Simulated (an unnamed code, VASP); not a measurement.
# Cross-check of BAs between VASP and the unnamed code

Aim: how closely do two programs agree when they are given the same cell, functional and k mesh? Of the first pair: The structure shown is the end of the unnamed-code relaxation below.

Calculated with the unnamed code; plane waves, with VASP 6.6.1 beside it; LDA.

## Step 1: Set-up

It takes space group R3m (No. 160, trigonal). Conventional cell: a = 3.480 Å, b = 3.480 Å, c = 8.123 Å, α = 90.00°, β = 90.00°, γ = 120.00°. B has 4 As at 2.05 to 2.11 Å nearest. As has 4 B at 2.05 to 2.11 Å nearest. Farther neighbours are not listed.

## Step 2: unnamed code: relaxation, LDA

The unnamed code runs on its PAW soft_1 files.

This run makes the geometry at which the two programs are then compared.

File input.yaml:

```yaml
crystal:
  lattice:
    - [-0.0736994682, 2.3867647136, 2.3867647136]
    - [2.3867647136, -0.0736994682, 2.3867647136]
    - [2.3867647136, 2.3867647136, -0.0736994682]
  atoms:
    - { symbol: B, position: [0.0010375238, 0.0010375238, 0.0010375238] }
    - { symbol: As, position: [0.7489624762, 0.7489624762, 0.7489624762] }
  conventional_axes: [[-1, 1, 0], [0, -1, 1], [1, 1, 1]]
kpoints:
  mp_grid: { grid: [12, 12, 12] }
hamiltonian:
  xc: lda
  pseudopotentials: { kind: paw, paw: { folder: soft_1 }, xc_functional: pbe }
scf:
  occupations: { method: gaussian, width: 0.02 }
output:
  forces: true
  stress: true
  eigenvalues: true
relax:
  adjacent_minimum: "off"
  f_tol: 0.001
  max_steps: 60
  cell: { stress_tol: 0.01, fix: [a, b, gamma] }
```

The run is started by

```console
$ dft run input.yaml --threads 4 --pin off --max-ram 10240MiB --backend cpu --events-out ev --progress --plain --runs-dir out
```

Numbers of over 12 decimals in the logs are rounded to 6 here.

Log:

```text
Engine: dft, x86_64-unknown-linux-gnu
Pseudopotentials: kind: paw
Pseudopotential: B, paw, valence charge 3, recommended cutoff 420 eV (normal), soft_1/B.paw
Pseudopotential: As, paw, valence charge 15, recommended cutoff 420 eV (normal), soft_1/As.paw
Functional definition: SPW92
  exchange = slater_x
  correlation = pw_c
Crystal: 2 atoms, lattice volume = 28.452 Å³
Basis set: ecut = 420 eV, 543 PW (Γ)
Bands: 13, of which v1, the nominal top of the filled ones, is band 9 counted from 1 (8 counted from 0)
Symmetry: 6 space group operations
Space group: R3m (ITA 160), of the structure as read, at distance tolerance 3.1e-5 Å
k-points: 189 of 1728 (time reversal used)
Non-local potential: B, projectors of the file, l = 0: 2, l = 1: 2, l = 2: 1
Non-local potential: As, projectors of the file, l = 0: 2, l = 1: 2, l = 2: 3, l = 3: 1
PAW form: soft (Blöchl's): semilocal exchange-correlation on the pseudo side does not see the compensation charge
PAW frozen core: B, regenerated for the run's functional, and the local potential with it (the file was generated under x = pbe(κ = 0.804, μ = 0.219515), c = pbe(β = 0.066725))
PAW frozen core: As, regenerated for the run's functional, and the local potential with it (the file was generated under x = pbe(κ = 0.804, μ = 0.219515), c = pbe(β = 0.066725))
PAW one-centre angular grid: B, 110 points (default); XC on 64 Gauss nodes
PAW one-centre angular grid: As, 590 points (default); XC on 64 Gauss nodes
Initial density: superposition of atomic densities (chi_scale 0.1, normalization cell, long waves kept (reshape's long-wave potential 0.00 eV rms))
Initial wavefunctions: pseudopotential atomic-orbital guess
Functional: x = slater, c = lda
SCF iter   1: F=—  HF=-4924.018811 eV  |F-HF|=—  |Δ(HF+E_count)|=         —  Δρ=6.93e-2  dr2=1.78e0  ethr=3.10e-3  ⟨swp⟩=5.9  Hψ=13979  notcnv=0
preconditioner: auto → none  [insulator: Δε(μ)=1.639 eV  Ē_g=12.061 eV  σ=0.020 eV  W_gap=1.00  n_scr=8 (ndim 8)  ℏωp=19.7 eV  f_vac=0.000  D(μ)=0.00/eV (n_scr^D=0)  ε∞_Penn≈3.7]
SCF iter   2: F=—  HF=-4923.489831 eV  |F-HF|=—  |Δ(HF+E_count)|=   5.29e-1  Δρ=2.43e-2  dr2=1.54e-1  ethr=3.10e-3  ⟨swp⟩=2.9  Hψ=5576  notcnv=0
SCF iter   3: F=—  HF=-4923.447121 eV  |F-HF|=—  |Δ(HF+E_count)|=   4.27e-2  Δρ=9.94e-3  dr2=1.96e-2  ethr=8.57e-4  ⟨swp⟩=2.1  Hψ=3854  notcnv=0
SCF iter   4: F=—  HF=-4923.443463 eV  |F-HF|=—  |Δ(HF+E_count)|=   3.66e-3  Δρ=4.25e-3  dr2=4.02e-3  ethr=1.09e-4  ⟨swp⟩=2.9  Hψ=4623  notcnv=0
SCF iter   5: F=—  HF=-4923.442228 eV  |F-HF|=—  |Δ(HF+E_count)|=   1.23e-3  Δρ=1.01e-3  dr2=1.96e-4  ethr=2.23e-5  ⟨swp⟩=3.0  Hψ=4912  notcnv=0
SCF iter   6: F=—  HF=-4923.442195 eV  |F-HF|=—  |Δ(HF+E_count)|=   3.32e-5  Δρ=1.29e-4  dr2=2.58e-6  ethr=1.09e-6  ⟨swp⟩=2.1  Hψ=4167  notcnv=0
SCF iter   7: F=—  HF=-4923.442196 eV  |F-HF|=—  |Δ(HF+E_count)|=   6.70e-7  Δρ=7.75e-6  dr2=1.14e-8  ethr=5.56e-10  ⟨swp⟩=3.5  Hψ=11162  notcnv=0
SCF iter   8: F=-4923.442196 eV  HF=-4923.442196 eV  |F-HF|=1.46e-10  |Δ(HF+E_count)|=  6.00e-11  Δρ=1.07e-6  dr2=2.58e-10  ethr=6.36e-11  ⟨swp⟩=2.0  Hψ=7962  notcnv=0
SCF 1 converged in 8 iterations: F = -4923.442196 eV  dr2 = 2.58e-10
  greatest PAW one-centre occupation: 0.999 electrons in one spin orbital (limit 2), on the As atom at site 1 (counted from 0), in its partial waves of l = 2
relax step   1: F+E_penalty+E_count = -4923.44219592 eV  Δ(F+E_penalty+E_count) = +0.000e0 eV  max|allowed force component| = 3.169e-2 eV/Å  Δτ_max = 0.0000 Å  P = -8.851 GPa  Ω = 28.452 Å³  fix = [a, b, gamma]  reactions: a -13.043, b -13.043 GPa  (8 SCF iters, dr2 threshold 1.00e-7 eV, accepted)
[...]
relax step   2: F+E_penalty+E_count = -4923.44241264 eV  Δ(F+E_penalty+E_count) = -2.167e-4 eV  max|allowed force component| = 9.025e-3 eV/Å  Δτ_max = 0.0032 Å  P = -8.503 GPa  Ω = 28.360 Å³  energy of the carried Pulay correction = +4.982e-5 eV  fix = [a, b, gamma]  reactions: a -12.913, b -12.913 GPa  (4 SCF iters, dr2 threshold 2.00e-7 eV, accepted)
[...]
relax step   3: F+E_penalty+E_count = -4923.44244177 eV  Δ(F+E_penalty+E_count) = -2.912e-5 eV  max|allowed force component| = 2.451e-3 eV/Å  Δτ_max = 0.0009 Å  P = -8.618 GPa  Ω = 28.390 Å³  energy of the carried Pulay correction = +3.343e-5 eV  fix = [a, b, gamma]  reactions: a -12.952, b -12.952 GPa  (3 SCF iters, dr2 threshold 2.00e-7 eV, accepted)
[...]
relax step   4: F+E_penalty+E_count = -4923.44244103 eV  Δ(F+E_penalty+E_count) = +7.369e-7 eV  max|allowed force component| = 1.895e-4 eV/Å  Δτ_max = 0.0001 Å  P = -8.633 GPa  Ω = 28.393 Å³  energy of the carried Pulay correction = +3.183e-5 eV  fix = [a, b, gamma]  reactions: a -12.951, b -12.951 GPa  (3 SCF iters, dr2 threshold 6.18e-9 eV, accepted)
[...]
relax step   5: F+E_penalty+E_count = -4923.44241112 eV  Δ(F+E_penalty+E_count) = +2.991e-5 eV  max|allowed force component| = 1.845e-4 eV/Å  Δτ_max = 0.0000 Å  P = -8.635 GPa  Ω = 28.393 Å³  fix = [a, b, gamma]  reactions: a -12.952, b -12.952 GPa  stress off target by 3.82e-4 GPa on what of the cell is left free  SCF on the basis re-selected at this cell (its energy is not comparable with the rows above)  (5 SCF iters)
basis re-selected at this cell: Δ(F+E_penalty+E_count) = +2.991e-5 eV, ΔP = -0.002 GPa vs the last step (what re-selecting the basis moved, of the pressure what is left beyond the Pulay correction that the steps carried, after the strain that the cell walked since its last selection, with what the two solves' SCF thresholds leave and, on support functions, any second-order correction that the steps lacked; it is no m [...]
SCF converged after 5 iterations
Free energy (F): -4923.442411 eV
Harris-Foulkes:  -4923.442411 eV  (|F-HF|=0.00e0)
Internal energy: -4923.442411 eV  (E = F + TS)
E sigma→0 (E₀):  -4923.442411 eV
Fermi energy:    10.416173 eV
--- Per-component energies (eV) ---
  E_band       = -233.354705
  E_kinetic    = 145.536954
  E_local      = -1998.852710  (includes V_loc(G=0)·N_el)
  E_nonlocal   = -380.090264
  E_hartree    = 1117.334700
  E_xc         = -102.313134
  E_vxc        = -111.869053  (∫ρ·V_xc dr)
  E_paw        = -2005.226678  (= ΣΔE_a)
  E_vpaw       = -122.749035  (= ΣTr[D̂ρ^β])
  E_aug_tail   = -0.000002  (compensation charges beyond the density's cutoff)
  E_ewald      = -1701.952340
  E_core_change = 2.121063  (= ΣΔE_core)
  E_smearing   = -0.000000  (= −TS)
  E_closure    = 0.000000  (closes the sum)
  Σ components = -4923.442411   (vs F -4923.442411, Δ=0.00e0)
--- Forces (eV/Å), atoms counted from 1 ---
  atom   1  B      0.00018450     0.00018450     0.00018450
  atom   2  As    -0.00018446    -0.00018446    -0.00018446
  max |Σ_I F_I| component: 4.50e-8 eV/Å
--- Stress (GPa, compression-positive) ---
       -8.634745       4.317182       4.317182
        4.317182      -8.634745       4.317182
        4.317182       4.317182      -8.634745
  P = ⅓ Tr σ = -8.6347 GPa (-86.347 kbar)
--- Band table (eV; the first three rows and the last of 189) ---
  k-point 0: bands = [... 5 lower, -5.2387, 9.6973, 9.6973, 9.9651, 12.7595, 12.7595, 13.0009, 14.4256]
  k-point 1: bands = [... 5 lower, -5.1323, 8.6583, 9.5066, 9.7353, 12.9050, 13.0264, 13.5678, 14.8285]
  k-point 2: bands = [... 5 lower, -4.8173, 6.7850, 9.1016, 9.3005, 12.9092, 13.6024, 14.1699, 16.0591]
  k-point 188: bands = [... 5 lower, -2.2057, 1.3738, 7.7501, 7.7501, 11.6318, 14.2546, 14.2546, 18.1444]
--- Relaxed structure (4 steps of the walk, 4 accepted, 1 SCFs on fresh bases) ---
  F+E_penalty+E_count = -4923.44241112 eV   max|allowed force component| = 1.845e-4 eV/Å   (the final SCF, on the basis selected at the relaxed cell)
  cell:  # Å, volume = 28.3930 Å³
    - [-0.076962, 2.383503, 2.383503]
    - [2.383503, -0.076962, 2.383503]
    - [2.383503, 2.383503, -0.076962]
  atoms:
    - { symbol: B, position: [0.00132151, 0.00132151, 0.00132151] }
    - { symbol: As, position: [0.748678, 0.748678, 0.748678] }
```

Wall time 19 s (4 threads of Intel Xeon at 2.50GHz (Skylake/Cascade Lake), shared host); peak memory 0.45 GiB.

## Step 3: VASP: single point, LDA

The same cell, functional (in two slightly different forms), mesh and smearing now go to VASP, with its own data sets.

Lines of VASP's logs that name or quote its potential files are left out.

File INCAR:

```
SYSTEM = BAs
PREC = Accurate
ENCUT = 500
EDIFF = 1E-06
NELM = 120
ISMEAR = 0
SIGMA = 0.02
LREAL = .FALSE.
ALGO = Normal
GGA = CA
NBANDS = 10
LORBIT = 11
LWAVE = .FALSE.
LCHARG = .FALSE.
ISIF = 2
LASPH = .TRUE.
GGA_COMPAT = .FALSE.
EFERMI = MIDGAP
KPAR = 2
```

File POSCAR:

```
BAs
1.0
   -0.0769615226      2.3835026592      2.3835026592
    2.3835026592     -0.0769615226      2.3835026592
    2.3835026592      2.3835026592     -0.0769615226
B As
1 1
Direct
    0.0013215139      0.0013215139      0.0013215139
    0.7486784861      0.7486784861      0.7486784861
```

File KPOINTS:

```
Automatic mesh
0
Gamma
12 12 12
0 0 0
```

Potentials, in the order of the species: B and As (LDA family, release 64).

The run is started by

```console
$ mpirun -np 2 vasp_std
```

Log:

```text
[banner, memory and clock lines left out]
running    2 mpi-ranks, on    1 nodes
 distrk:  each k-point on    1 cores,    2 groups
 distr:  one band on    1 cores,    1 groups

 POSCAR found type information on POSCAR B As
 POSCAR found :  2 types and       2 ions
 LDA part: xc-table for (Slater(with rela. corr.)+CA(PZ))
 , standard interpolation
 POSCAR, INCAR and KPOINTS ok, starting setup
 FFT: planning ... GRIDC
 FFT: planning ... GRID_SOFT
 FFT: planning ... GRID
 WAVECAR not read
 entering main loop
       N       E                     dE             d eps       ncg     rms          rms(c)
DAV:   1     0.104207011554E+02    0.10421E+02   -0.36835E+03  3780   0.677E+02
DAV:   2    -0.128103244986E+02   -0.23231E+02   -0.22080E+02  5292   0.104E+02
DAV:   3    -0.134838775617E+02   -0.67355E+00   -0.67240E+00  4484   0.174E+01
DAV:   4    -0.134859213992E+02   -0.20438E-02   -0.20437E-02  4586   0.108E+00
DAV:   5    -0.134859250612E+02   -0.36620E-05   -0.36620E-05  4464   0.462E-02    0.472E+00
DAV:   6    -0.129259527018E+02    0.55997E+00   -0.16145E+00  4092   0.537E+00    0.224E+00
DAV:   7    -0.128560651100E+02    0.69888E-01   -0.16365E-01  4666   0.221E+00    0.868E-01
DAV:   8    -0.128435580501E+02    0.12507E-01   -0.23485E-02  4106   0.847E-01    0.972E-02
DAV:   9    -0.128435801831E+02   -0.22133E-04   -0.79418E-04  4340   0.183E-01    0.516E-02
DAV:  10    -0.128435852977E+02   -0.51146E-05   -0.87186E-05  4106   0.577E-02    0.114E-02
DAV:  11    -0.128435866544E+02   -0.13567E-05   -0.20615E-06  4426   0.109E-02    0.999E-03
DAV:  12    -0.128435865997E+02    0.54621E-07   -0.47836E-07  2312   0.344E-03
   1 F= -.12843587E+02 E0= -.12843587E+02  d E =0.000000E+00
```

Hardware: 2 MPI ranks of Intel Xeon Platinum 8375C at 2.90GHz (Ice Lake), shared host.

OUTCAR, selected parts (step 3):

```text
ion  position               nearest neighbor table
   1  0.001  0.001  0.001-   2 2.05   2 2.11   2 2.11   2 2.11
   2  0.749  0.749  0.749-   1 2.05   1 2.11   1 2.11   1 2.11

  LATTYP: Found a trigonal (rhomboedric) cell.
 ALAT       =     3.3716602630
 COS(alpha) =     0.4674670564

 Subroutine GETGRP returns: Found  6 space group operations
 (whereof  6 operations were pure point group operations)

The static configuration has the point symmetry C_3v.

 Found    189 irreducible k-points:

   k-points           NKPTS =    189   k-points in BZ     NKDIM =    189   number of bands    NBANDS=     10

   dimension x,y,z NGX =    28 NGY =   28 NGZ =   28
   dimension x,y,z NGXF=    56 NGYF=   56 NGZF=   56

   ENCUT  =  500.0 eV  36.75 Ry    6.06 a.u.   6.15  6.15  6.15*2*pi/ulx,y,z

   NELECT =       8.0000    total number of electrons

 k-points in reciprocal lattice and weights: Automatic mesh
   0.00000000  0.00000000  0.00000000       0.001
   0.08333333  0.00000000  0.00000000       0.003
   0.16666667 -0.00000000 -0.00000000       0.003
   0.25000000  0.00000000  0.00000000       0.003
   0.33333333 -0.00000000 -0.00000000       0.003
   0.41666667 -0.00000000 -0.00000000       0.003
   0.50000000  0.00000000  0.00000000       0.002
   0.08333333  0.08333333  0.00000000       0.003
   0.16666667  0.08333333 -0.00000000       0.007
[...]
-0.41666667  0.50000000  0.41666667       0.003
   0.50000000  0.50000000  0.50000000       0.001

 average (electrostatic) potential at core
       1 -32.4702       2 -52.4125

 E-fermi :   6.3243

 k-point     1 :       0.0000    0.0000    0.0000
  band No.  band energies     occupation
      1      -9.3139      2.00000
      2       5.6085      2.00000
      3       5.6085      2.00000
      4       5.8770      2.00000
      5       8.6667      0.00000
      6       8.6667      0.00000
      7       8.9255      0.00000
      8      10.3675      0.00000
      9      14.9144      0.00000
    ...

 k-point     2 :       0.0833    0.0000    0.0000
  band No.  band energies     occupation
      1      -9.2073      2.00000
      2       4.5715      2.00000
      3       5.4175      2.00000
      4       5.6467      2.00000
      5       8.8228      0.00000
      6       8.9338      0.00000
      7       9.4782      0.00000
      8      10.7692      0.00000
      9      15.3123      0.00000
    ...

 k-point     3 :       0.1667   -0.0000   -0.0000
  band No.  band energies     occupation
      1      -8.8917      2.00000
      2       2.6977      2.00000
      3       5.0118      2.00000
      4       5.2113      2.00000
      5       8.8335      0.00000
      6       9.5093      0.00000
      7      10.0776      0.00000
      8      11.9871      0.00000
      9      16.1778      0.00000
    ...

  Total       -1.4008901     -1.4008901     -1.4008901      0.7718939      0.7718939      0.7718939
  in kB      -79.0503220    -79.0503220    -79.0503220     43.5569218     43.5569218     43.5569218
  external PRESSURE =     -79.0503220 kB  Pullay stress =       0.0000000 kB

  energy-cutoff  :      500.00
  volume of cell :       28.39
      direct lattice vectors                 reciprocal lattice vectors
    -0.076961523  2.383502659  2.383502659    -0.199879042  0.206548334  0.206548334
     2.383502659 -0.076961523  2.383502659     0.206548334 -0.199879042  0.206548334
     2.383502659  2.383502659 -0.076961523     0.206548334  0.206548334 -0.199879042

 POSITION                                       TOTAL-FORCE (eV/Angst)
 -----------------------------------------------------------------------------------
      0.00620      0.00620      0.00620         0.008325      0.008325      0.008325
      3.51133      3.51133      3.51133        -0.008325     -0.008325     -0.008325
 -----------------------------------------------------------------------------------
    total drift:                               -0.000037     -0.000037     -0.000037

  FREE ENERGIE OF THE ION-ELECTRON SYSTEM (eV)
  ---------------------------------------------------
  free  energy   TOTEN  =       -12.8435865997 eV

  energy  without entropy=      -12.8435865997  energy(sigma->0) =      -12.84358660

 total charge
# of ion       s       p       d       tot
------------------------------------------
    1        0.646   1.136   0.000   1.782
    2        1.181   1.641   0.079   2.901
--------------------------------------------------
tot          1.827   2.776   0.079   4.683

[... 3 further parts left out ...]
```

The run ends at a pressure of -7.91 GPa, with forces up to 0.014 eV/Å.

## Step 4: Side by side

Known differences besides the potentials themselves: the two LDA forms differ slightly; the data sets hold 18 valence electrons in the unnamed code (on its PAW soft_1 files) and 8 in VASP; the cutoff is 420 eV in the unnamed code and 500 eV in VASP; VASP's log shows a relativistic correction to its local exchange, the unnamed code's none; the unnamed code's pressure holds a Pulay correction, VASP's none. Total energies have different zeros and are not compared.

Compared:

```tsv
quantity	unnamed code	VASP	difference
pressure (GPa)	-8.63	-7.91	-0.73
gap on the k mesh (eV)	0.903	0.895	+0.008
```

The largest component of a force difference here is 8 meV/Å. A gap on the mesh is an upper bound, since the band edges may lie between its points.

(Continued in part 2 of 2.)

[Lines on the potential files, build, host, timing and source positions are cut from VASP's logs without a mark.]

[Logs are printed without paths, hosts, clocks, repeated set-up lines and the standing remarks that a program may print on its own settings, such as how far it seeks lower states.]

[Hosts, paths, dates, database ids (printed as entryN), source tags and the programs' standing remarks are cut or masked in the printed files.]

[VASP runs that did not converge can be left out without a line of their own.]
